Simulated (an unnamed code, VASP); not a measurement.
## Cross-check of Ti28Si19O94 (undercooled, nearly rigid 60TiO2-40SiO2 (mol %) at 1500 K) between VASP and the unnamed code

Aim: how closely do two programs agree when they are given the same cell, functional and k mesh? The cell is taken from a series of runs on this material, whose earlier steps may have relaxed, scaled, displaced or heated it; both programs get it as it stands.

Method: plane waves, with VASP 6.6.1 beside it; revPBE, in the unnamed code.

**1. The starting structure**

The cell holds 141 atoms: 28 Ti, 19 Si and 94 O. Cell: a = 12.901 Å, b = 12.901 Å, c = 12.901 Å, α = 90.0°, β = 90.0°, γ = 90.0°. As first built, before any earlier steps moved the atoms or strained the cell (in the runner's words): 141 atoms (28 Ti, 19 Si, 94 O) placed at random at 2.96 g/cm^3, melted at 4000 K for 10 ps at fixed volume with the Morse and Coulomb pair potential with partial charges (Pedone, Malavasi, Menziani, Cormack and Segre, J. Phys. Chem. B 110, 11780 (2006)). Snapshot at the end of a hold of 10 ps at 1500 K and zero pressure.

**2. VASP: single point, revPBE**

With cell and atoms fixed, the geometry can't cause a difference; cores, projectors, grids and the points listed under the comparison can.

Lines of VASP's logs that name or quote its potential files are left out.

The input, INCAR:

```
SYSTEM = Ti28Si19O94
PREC = Accurate
ENCUT = 600
EDIFF = 1E-06
NELM = 120
ISMEAR = 0
SIGMA = 0.05
LREAL = Auto
ALGO = Normal
GGA = RE
NBANDS = 586
LASPH = .TRUE.
LORBIT = 11
LWAVE = .FALSE.
LCHARG = .FALSE.
ISIF = 2
GGA_COMPAT = .FALSE.
EFERMI = MIDGAP
```

The input, POSCAR:

```
Ti28Si19O94
1.0
   12.9008600000      0.0000000000      0.0000000000
    0.0000000000     12.9008600000      0.0000000000
    0.0000000000      0.0000000000     12.9008600000
Ti Si O
28 19 94
Direct
    0.5117200000      0.9318500000      0.8093800000
    0.8107200000      0.6843700000      0.6949100000
    0.4946800000      0.1323200000      0.0904800000
    0.3318100000      0.8579500000      0.3227800000
    0.6812500000      0.2762700000      0.9248700000
    0.9136100000      0.8080900000      0.2821200000
    0.4876800000      0.8742900000      0.0793300000
    0.1106400000      0.9383600000      0.9988900000
    0.1129200000      0.3146400000      0.0306400000
    0.8049700000      0.2766400000      0.5820100000
    0.9801100000      0.0345600000      0.4123900000
    0.9074600000      0.4620300000      0.2449300000
    0.7349900000      0.6308600000      0.3398900000
    0.5932300000      0.8409500000      0.3198000000
    0.6076300000      0.4666200000      0.5300400000
    0.1271700000      0.4905600000      0.6146600000
    0.6222400000      0.8293400000      0.5823200000
    0.2612800000      0.7321500000      0.0998100000
    0.2828700000      0.9810300000      0.7946900000
    0.5767800000      0.4371300000      0.0986000000
    0.4752300000      0.1962800000      0.7424500000
    0.2356700000      0.3063700000      0.3708200000
    0.3473700000      0.3652200000      0.1339300000
    0.9403900000      0.8778000000      0.7990900000
    0.7448700000      0.6193700000      0.9774200000
    0.0697200000      0.2686900000      0.7721500000
    0.2313700000      0.6932400000      0.5005000000
    0.5511400000      0.5785600000      0.7788800000
    0.0985400000      0.6295200000      0.2651900000
    0.6922300000      0.0431200000      0.9296700000
[... 105 atom lines left out ...]
    0.4177500000      0.0539500000      0.7883900000
    0.1296300000      0.1772100000      0.6835300000
    0.8900000000      0.0036100000      0.7542900000
    0.6004800000      0.5168900000      0.6603800000
    0.2061000000      0.0015800000      0.9087300000
    0.4322600000      0.0072500000      0.0892400000
```

The input, KPOINTS:

```
Automatic mesh
0
Gamma
1 1 1
0 0 0
```

PAW data sets: Ti_sv, Si and O (PBE family, release 64).

On the command line:

```
export OMP_NUM_THREADS=3
mpirun -np 1 vasp_gam
```

Numbers of over 12 decimals in the logs are rounded to 6 here.

The program printed:

```text
[banner, memory and clock lines left out]
running    1 mpi-ranks, on    1 nodes
[...]
Offloading initialized ...    1 GPUs detected
[...]
|                                                                             |
|               ----> ADVICE to this user running VASP <----                  |
|                                                                             |
|     You enforced a specific xc type in the INCAR file but a different       |
|     [... a line on the potential file left out ...]
|     I HOPE YOU KNOW WHAT YOU ARE DOING!                                     |
|                                                                             |

 LDA part: xc-table for (Slater+PW92), standard interpolation
 POSCAR, INCAR and KPOINTS ok, starting setup
[...]
entering main loop
       N       E                     dE             d eps       ncg     rms          rms(c)
DAV:   1     0.172222354855E+05    0.17222E+05   -0.58658E+05  1172   0.206E+03
DAV:   2     0.252853935219E+04   -0.14694E+05   -0.13901E+05  1204   0.589E+02
DAV:   3    -0.106207702644E+04   -0.35906E+04   -0.34372E+04  1364   0.263E+02
DAV:   4    -0.141329596081E+04   -0.35122E+03   -0.34998E+03  1600   0.916E+01
[...]
DAV:  19    -0.114917624258E+04   -0.22741E-04   -0.72962E-05  1408   0.191E-02    0.135E-02
DAV:  20    -0.114917624294E+04   -0.36013E-06   -0.26579E-05  1624   0.102E-02    0.856E-03
DAV:  21    -0.114917624229E+04    0.65231E-06   -0.61773E-06  1216   0.437E-03
   1 F= -.11491762E+04 E0= -.11491762E+04  d E =-.784078E-47
```

Hardware: 1 × NVIDIA H100 80GB HBM3 (shared with other runs) with 1 MPI rank × 3 threads of AMD EPYC 7R13 (Zen 3), shared host.

OUTCAR, selected parts (step 2):

```text
  FREE ENERGIE OF THE ION-ELECTRON SYSTEM (eV)
  ---------------------------------------------------
  free  energy   TOTEN  =     -1149.1762422890 eV

  energy  without entropy=    -1149.1762422890  energy(sigma->0) =    -1149.17624229
```

This run has no spin polarisation, so a moment on Ti, if there is one, isn't seen.

**3. The unnamed code: single point, revPBE**

The unnamed code runs on its default PAW (the set named soft_2) files.

The same cell, functional, mesh and smearing now go to the unnamed code, which takes its cutoff from its data sets.

The input, input.yaml:

```yaml
crystal:
  lattice:
    - [12.90086, 0.0, 0.0]
    - [0.0, 12.90086, 0.0]
    - [0.0, 0.0, 12.90086]
  atoms:
    - { symbol: Ti, position: [0.51172, 0.93185, 0.80938] }
    - { symbol: Ti, position: [0.81072, 0.68437, 0.69491] }
    - { symbol: Ti, position: [0.49468, 0.13232, 0.09048] }
    - { symbol: Ti, position: [0.33181, 0.85795, 0.32278] }
    - { symbol: Ti, position: [0.68125, 0.27627, 0.92487] }
    - { symbol: Ti, position: [0.91361, 0.80809, 0.28212] }
    - { symbol: Ti, position: [0.48768, 0.87429, 0.07933] }
    - { symbol: Ti, position: [0.11064, 0.93836, 0.99889] }
    - { symbol: Ti, position: [0.11292, 0.31464, 0.03064] }
    - { symbol: Ti, position: [0.80497, 0.27664, 0.58201] }
    - { symbol: Ti, position: [0.98011, 0.03456, 0.41239] }
    - { symbol: Ti, position: [0.90746, 0.46203, 0.24493] }
    - { symbol: Ti, position: [0.73499, 0.63086, 0.33989] }
    - { symbol: Ti, position: [0.59323, 0.84095, 0.3198] }
    - { symbol: Ti, position: [0.60763, 0.46662, 0.53004] }
    - { symbol: Ti, position: [0.12717, 0.49056, 0.61466] }
    - { symbol: Ti, position: [0.62224, 0.82934, 0.58232] }
    - { symbol: Ti, position: [0.26128, 0.73215, 0.09981] }
    - { symbol: Ti, position: [0.28287, 0.98103, 0.79469] }
    - { symbol: Ti, position: [0.57678, 0.43713, 0.0986] }
    - { symbol: Ti, position: [0.47523, 0.19628, 0.74245] }
    - { symbol: Ti, position: [0.23567, 0.30637, 0.37082] }
    - { symbol: Ti, position: [0.34737, 0.36522, 0.13393] }
    - { symbol: Ti, position: [0.94039, 0.8778, 0.79909] }
    - { symbol: Ti, position: [0.74487, 0.61937, 0.97742] }
    - { symbol: Ti, position: [0.06972, 0.26869, 0.77215] }
    - { symbol: Ti, position: [0.23137, 0.69324, 0.5005] }
    - { symbol: Ti, position: [0.55114, 0.57856, 0.77888] }
    - { symbol: Si, position: [0.09854, 0.62952, 0.26519] }
    - { symbol: Si, position: [0.69223, 0.04312, 0.92967] }
[... 105 atom lines left out ...]
    - { symbol: O, position: [0.41775, 0.05395, 0.78839] }
    - { symbol: O, position: [0.12963, 0.17721, 0.68353] }
    - { symbol: O, position: [0.89, 0.00361, 0.75429] }
    - { symbol: O, position: [0.60048, 0.51689, 0.66038] }
    - { symbol: O, position: [0.2061, 0.00158, 0.90873] }
    - { symbol: O, position: [0.43226, 0.00725, 0.08924] }
kpoints:
  mp_grid: { grid: [1, 1, 1] }
hamiltonian:
  xc: revpbe
scf:
  occupations: { method: gaussian, width: 0.05 }
output:
  forces: true
  stress: true
  populations: intrinsic
  dos:
    method: { smearing: { sigma: 0.15 } }
    de: 0.1
    projected: { site_lists: { O: [O], Si: [Si], Ti: [Ti] } }
  eigenvalues: true
```

On the command line:

```
dft run input.yaml --threads 8 --pin off --max-ram 15872MiB --backend cpu --events-out ev --progress --plain --runs-dir out
```

The program printed:

```text
Engine: dft, aarch64-unknown-linux-gnu
Pseudopotentials: kind: paw
Pseudopotential: Ti, paw, valence charge 12, recommended cutoff 420 eV (normal), Ti.paw
Pseudopotential: Si, paw, valence charge 4, recommended cutoff 420 eV (normal), Si.paw
Pseudopotential: O, paw, valence charge 6, recommended cutoff 420 eV (normal), O.paw
Functional definition: revPBE
  parameter kappa = 1.245
  parameter beta = 0.066725
  exchange = pbe_x(kappa = kappa, mu = beta*pi^2/3)
  correlation = pbe_c(beta = beta)
Crystal: 141 atoms, lattice volume = 2147.118 Å³
Basis set: ecut = 420 eV, 41923 PW (Γ), exchange–correlation on 180×180×180 points (8 copies of the dense FFT grid, shifted against one another)
Bands: 629, of which v1, the nominal top of the filled ones, is band 488 counted from 1 (487 counted from 0)
Symmetry: 1 space group operations
Space group: P1 (ITA 1), of the structure as read, at distance tolerance 1.3e-4 Å
k-points: 1
Non-local potential: Ti, projectors of the file, l = 0: 3, l = 1: 2, l = 2: 3, l = 3: 1
Non-local potential: Si, projectors of the file, l = 0: 2, l = 1: 2, l = 2: 2
Non-local potential: O, projectors of the file, l = 0: 2, l = 1: 2, l = 2: 1
PAW form: soft (Blöchl's): semilocal exchange-correlation on the pseudo side does not see the compensation charge
PAW frozen core: Ti, regenerated for the run's functional, and the local potential with it (the file was generated under x = pbe(κ = 0.804, μ = 0.219515), c = pbe(β = 0.066725))
PAW frozen core: Si, regenerated for the run's functional, and the local potential with it (the file was generated under x = pbe(κ = 0.804, μ = 0.219515), c = pbe(β = 0.066725))
PAW frozen core: O, regenerated for the run's functional, and the local potential with it (the file was generated under x = pbe(κ = 0.804, μ = 0.219515), c = pbe(β = 0.066725))
PAW one-centre angular grid: Ti, 590 points (default); XC on 64 Gauss nodes
PAW one-centre angular grid: Si, 110 points (default); XC on 64 Gauss nodes
PAW one-centre angular grid: O, 110 points (default); XC on 64 Gauss nodes
Initial density: superposition of atomic densities (neutral atoms: chi_scale 0, normalization atom), corrected by the library's trained network
Initial wavefunctions: pseudopotential atomic-orbital guess
Functional: x = revpbe(κ = 1.245, μ = 0.219515), c = pbe(β = 0.066725)
SCF iter   1: F=—  HF=-135829.513833 eV  |F-HF|=—  |Δ(HF+E_count)|=         —  Δρ=5.08e-3  dr2=7.94e-1  ethr=1.77e-3  ⟨swp⟩=6.0  Hψ=2569  notcnv=0
preconditioner: auto → Resta (q_TF=auto, 2.392 Å⁻¹)  ε∞=5.0  [insulator: Δε(μ)=1.618 eV  Ē_g=11.006 eV  σ=0.050 eV  W_gap=1.00  n_scr=484 (ndim 8)  ℏωp=22.0 eV  f_vac=0.212  D(μ)=0.00/eV (n_scr^D=0)  ε∞_Penn≈5.0]
SCF iter   2: F=—  HF=-135829.425012 eV  |F-HF|=—  |Δ(HF+E_count)|=   8.88e-2  Δρ=2.99e-3  dr2=1.84e-1  ethr=8.14e-5  ⟨swp⟩=2.0  Hψ=1015  notcnv=0  defer=137
SCF iter   3: F=—  HF=-135829.414877 eV  |F-HF|=—  |Δ(HF+E_count)|=   1.01e-2  Δρ=1.54e-3  dr2=8.99e-2  ethr=1.88e-5  ⟨swp⟩=3.0  Hψ=880  notcnv=0  defer=137
SCF iter   4: F=—  HF=-135829.408143 eV  |F-HF|=—  |Δ(HF+E_count)|=   6.73e-3  Δρ=7.49e-4  dr2=1.82e-2  ethr=9.21e-6  ⟨swp⟩=2.0  Hψ=790  notcnv=0  defer=137
SCF iter   5: F=—  HF=-135829.406946 eV  |F-HF|=—  |Δ(HF+E_count)|=   1.20e-3  Δρ=3.49e-4  dr2=3.23e-3  ethr=1.87e-6  ⟨swp⟩=2.0  Hψ=1011  notcnv=0  defer=137
SCF iter   6: F=—  HF=-135829.407878 eV  |F-HF|=—  |Δ(HF+E_count)|=   9.33e-4  Δρ=2.15e-4  dr2=1.23e-3  ethr=3.31e-7  ⟨swp⟩=2.0  Hψ=870  notcnv=0  defer=137
SCF iter   7: F=—  HF=-135829.408245 eV  |F-HF|=—  |Δ(HF+E_count)|=   3.67e-4  Δρ=1.00e-4  dr2=2.65e-4  ethr=1.26e-7  ⟨swp⟩=2.0  Hψ=954  notcnv=0  defer=137
SCF iter   8: F=—  HF=-135829.408286 eV  |F-HF|=—  |Δ(HF+E_count)|=   4.06e-5  Δρ=4.34e-5  dr2=4.82e-5  ethr=2.71e-8  ⟨swp⟩=2.0  Hψ=978  notcnv=0  defer=137
SCF iter   9: F=—  HF=-135829.408693 eV  |F-HF|=—  |Δ(HF+E_count)|=   4.07e-4  Δρ=2.98e-5  dr2=2.32e-5  ethr=4.94e-9  ⟨swp⟩=2.0  Hψ=978  notcnv=0  defer=137
SCF iter  10: F=—  HF=-135829.408698 eV  |F-HF|=—  |Δ(HF+E_count)|=   5.20e-6  Δρ=1.33e-5  dr2=4.81e-6  ethr=2.37e-9  ⟨swp⟩=2.0  Hψ=978  notcnv=0  defer=137
SCF iter  11: F=—  HF=-135829.408700 eV  |F-HF|=—  |Δ(HF+E_count)|=   1.87e-6  Δρ=5.79e-6  dr2=9.16e-7  ethr=4.93e-10  ⟨swp⟩=2.0  Hψ=978  notcnv=0  defer=137
SCF iter  12: F=—  HF=-135829.408700 eV  |F-HF|=—  |Δ(HF+E_count)|=   3.43e-7  Δρ=3.41e-6  dr2=2.95e-7  ethr=9.38e-11  ⟨swp⟩=2.0  Hψ=946  notcnv=0  defer=137
SCF iter  13: F=-135829.408701 eV  HF=-135829.408701 eV  |F-HF|=1.89e-8  |Δ(HF+E_count)|=   1.34e-7  Δρ=1.89e-6  dr2=8.99e-8  ethr=1.02e-11  ⟨swp⟩=10.0  Hψ=2896  notcnv=0
SCF 1 converged in 13 iterations: F = -135829.408701 eV  dr2 = 8.99e-8
[...]
--- intrinsic populations: 141 sites ---
  site symbol       q [e]
     0     Ti     10.6378
     1     Ti     10.6300
     2     Ti     10.6197
     3     Ti     10.6545
     4     Ti     10.6146
     5     Ti     10.6050
     6     Ti     10.6408
     7     Ti     10.6071
     8     Ti     10.6070
     9     Ti     10.5812
    10     Ti     10.5692
    11     Ti     10.6162
    12     Ti     10.6589
    13     Ti     10.6281
    14     Ti     10.6001
    15     Ti     10.6171
    16     Ti     10.6309
    17     Ti     10.6094
    18     Ti     10.6099
    19     Ti     10.6351
    20     Ti     10.5978
    21     Ti     10.5868
    22     Ti     10.6302
    23     Ti     10.6040
[...]
133      O      6.7175
   134      O      6.7912
   135      O      6.8052
   136      O      6.7629
   137      O      6.8054
   138      O      6.6414
   139      O      6.6707
   140      O      6.6439
  spilling = -0.000000 (of n_electrons = 976.000000)
```

Wall time 38 s (8 threads of Arm Neoverse V2, shared host); peak memory 3.5 GiB.

**4. Side by side**

Known differences besides the potentials themselves: the cutoff is 420 eV in the unnamed code and 600 eV in VASP (PREC = Accurate, projectors in real space); the unnamed code makes its cores anew for this functional, VASP keeps those of its PBE data sets. Total energies have different zeros and are not compared.

Compared:

```csv
quantity,unnamed code,VASP,difference
pressure (GPa),1.09,1.07,+0.02
gap on the k mesh (eV),1.053,1.028,+0.025
```

Forces on 10 of the 141 atoms, those with the largest forces and the largest differences (eV/Å; atoms numbered as in POSCAR):

```csv
atom,"unnamed code x, y, z","VASP x, y, z"
Ti4,"-0.829, -0.885, -0.444","-0.791, -0.852, -0.400"
Ti18,"-1.085, -2.108, 1.332","-1.083, -2.147, 1.335"
Ti21,"-0.073, -0.037, 0.031","-0.158, -0.101, -0.017"
Ti27,"-1.053, -0.489, -1.974","-1.069, -0.539, -1.959"
Si29,"2.700, 0.269, 0.643","2.685, 0.259, 0.626"
Si36,"0.523, 0.630, 1.044","0.485, 0.615, 1.003"
O87,"1.058, 0.586, -0.085","1.059, 0.543, -0.084"
O88,"-1.061, -0.738, -0.153","-1.022, -0.703, -0.148"
O109,"0.025, 0.007, 0.003","0.116, 0.027, 0.054"
O129,"0.493, 0.808, 0.388","0.429, 0.798, 0.332"
```

The forces differ by 27 meV/Å r.m.s., which is 8.1 % of the r.m.s. force of 0.328 eV/Å (both taken over all components). A gap on the mesh is an upper bound, since the band edges may lie between its points.

**5. What came out**

```yaml
r_m_s_force_difference_single_point_revpbe: 8.1 % of the r.m.s. force
```

What this shows: The r.m.s. force difference is 8.1 % of the r.m.s. force (single point, revPBE), beyond the 3 % picked in this series as the mark of a large difference. What causes the difference of the single point, revPBE pair stays open here. Such differences can come from data sets, numerical settings and the points named under the comparisons, not from the functional's error against experiment.

[Lines on the potential files, build, host, timing and source positions are cut from VASP's logs without a mark.]

[Logs are printed without paths, hosts, clocks, repeated set-up lines and the standing remarks that a program may print on its own settings, such as how far it seeks lower states.]

[Hosts, paths, dates, database ids (printed as entryN), source tags and the programs' standing remarks are cut or masked in the printed files.]

[VASP runs that did not converge can be left out without a line of their own.]
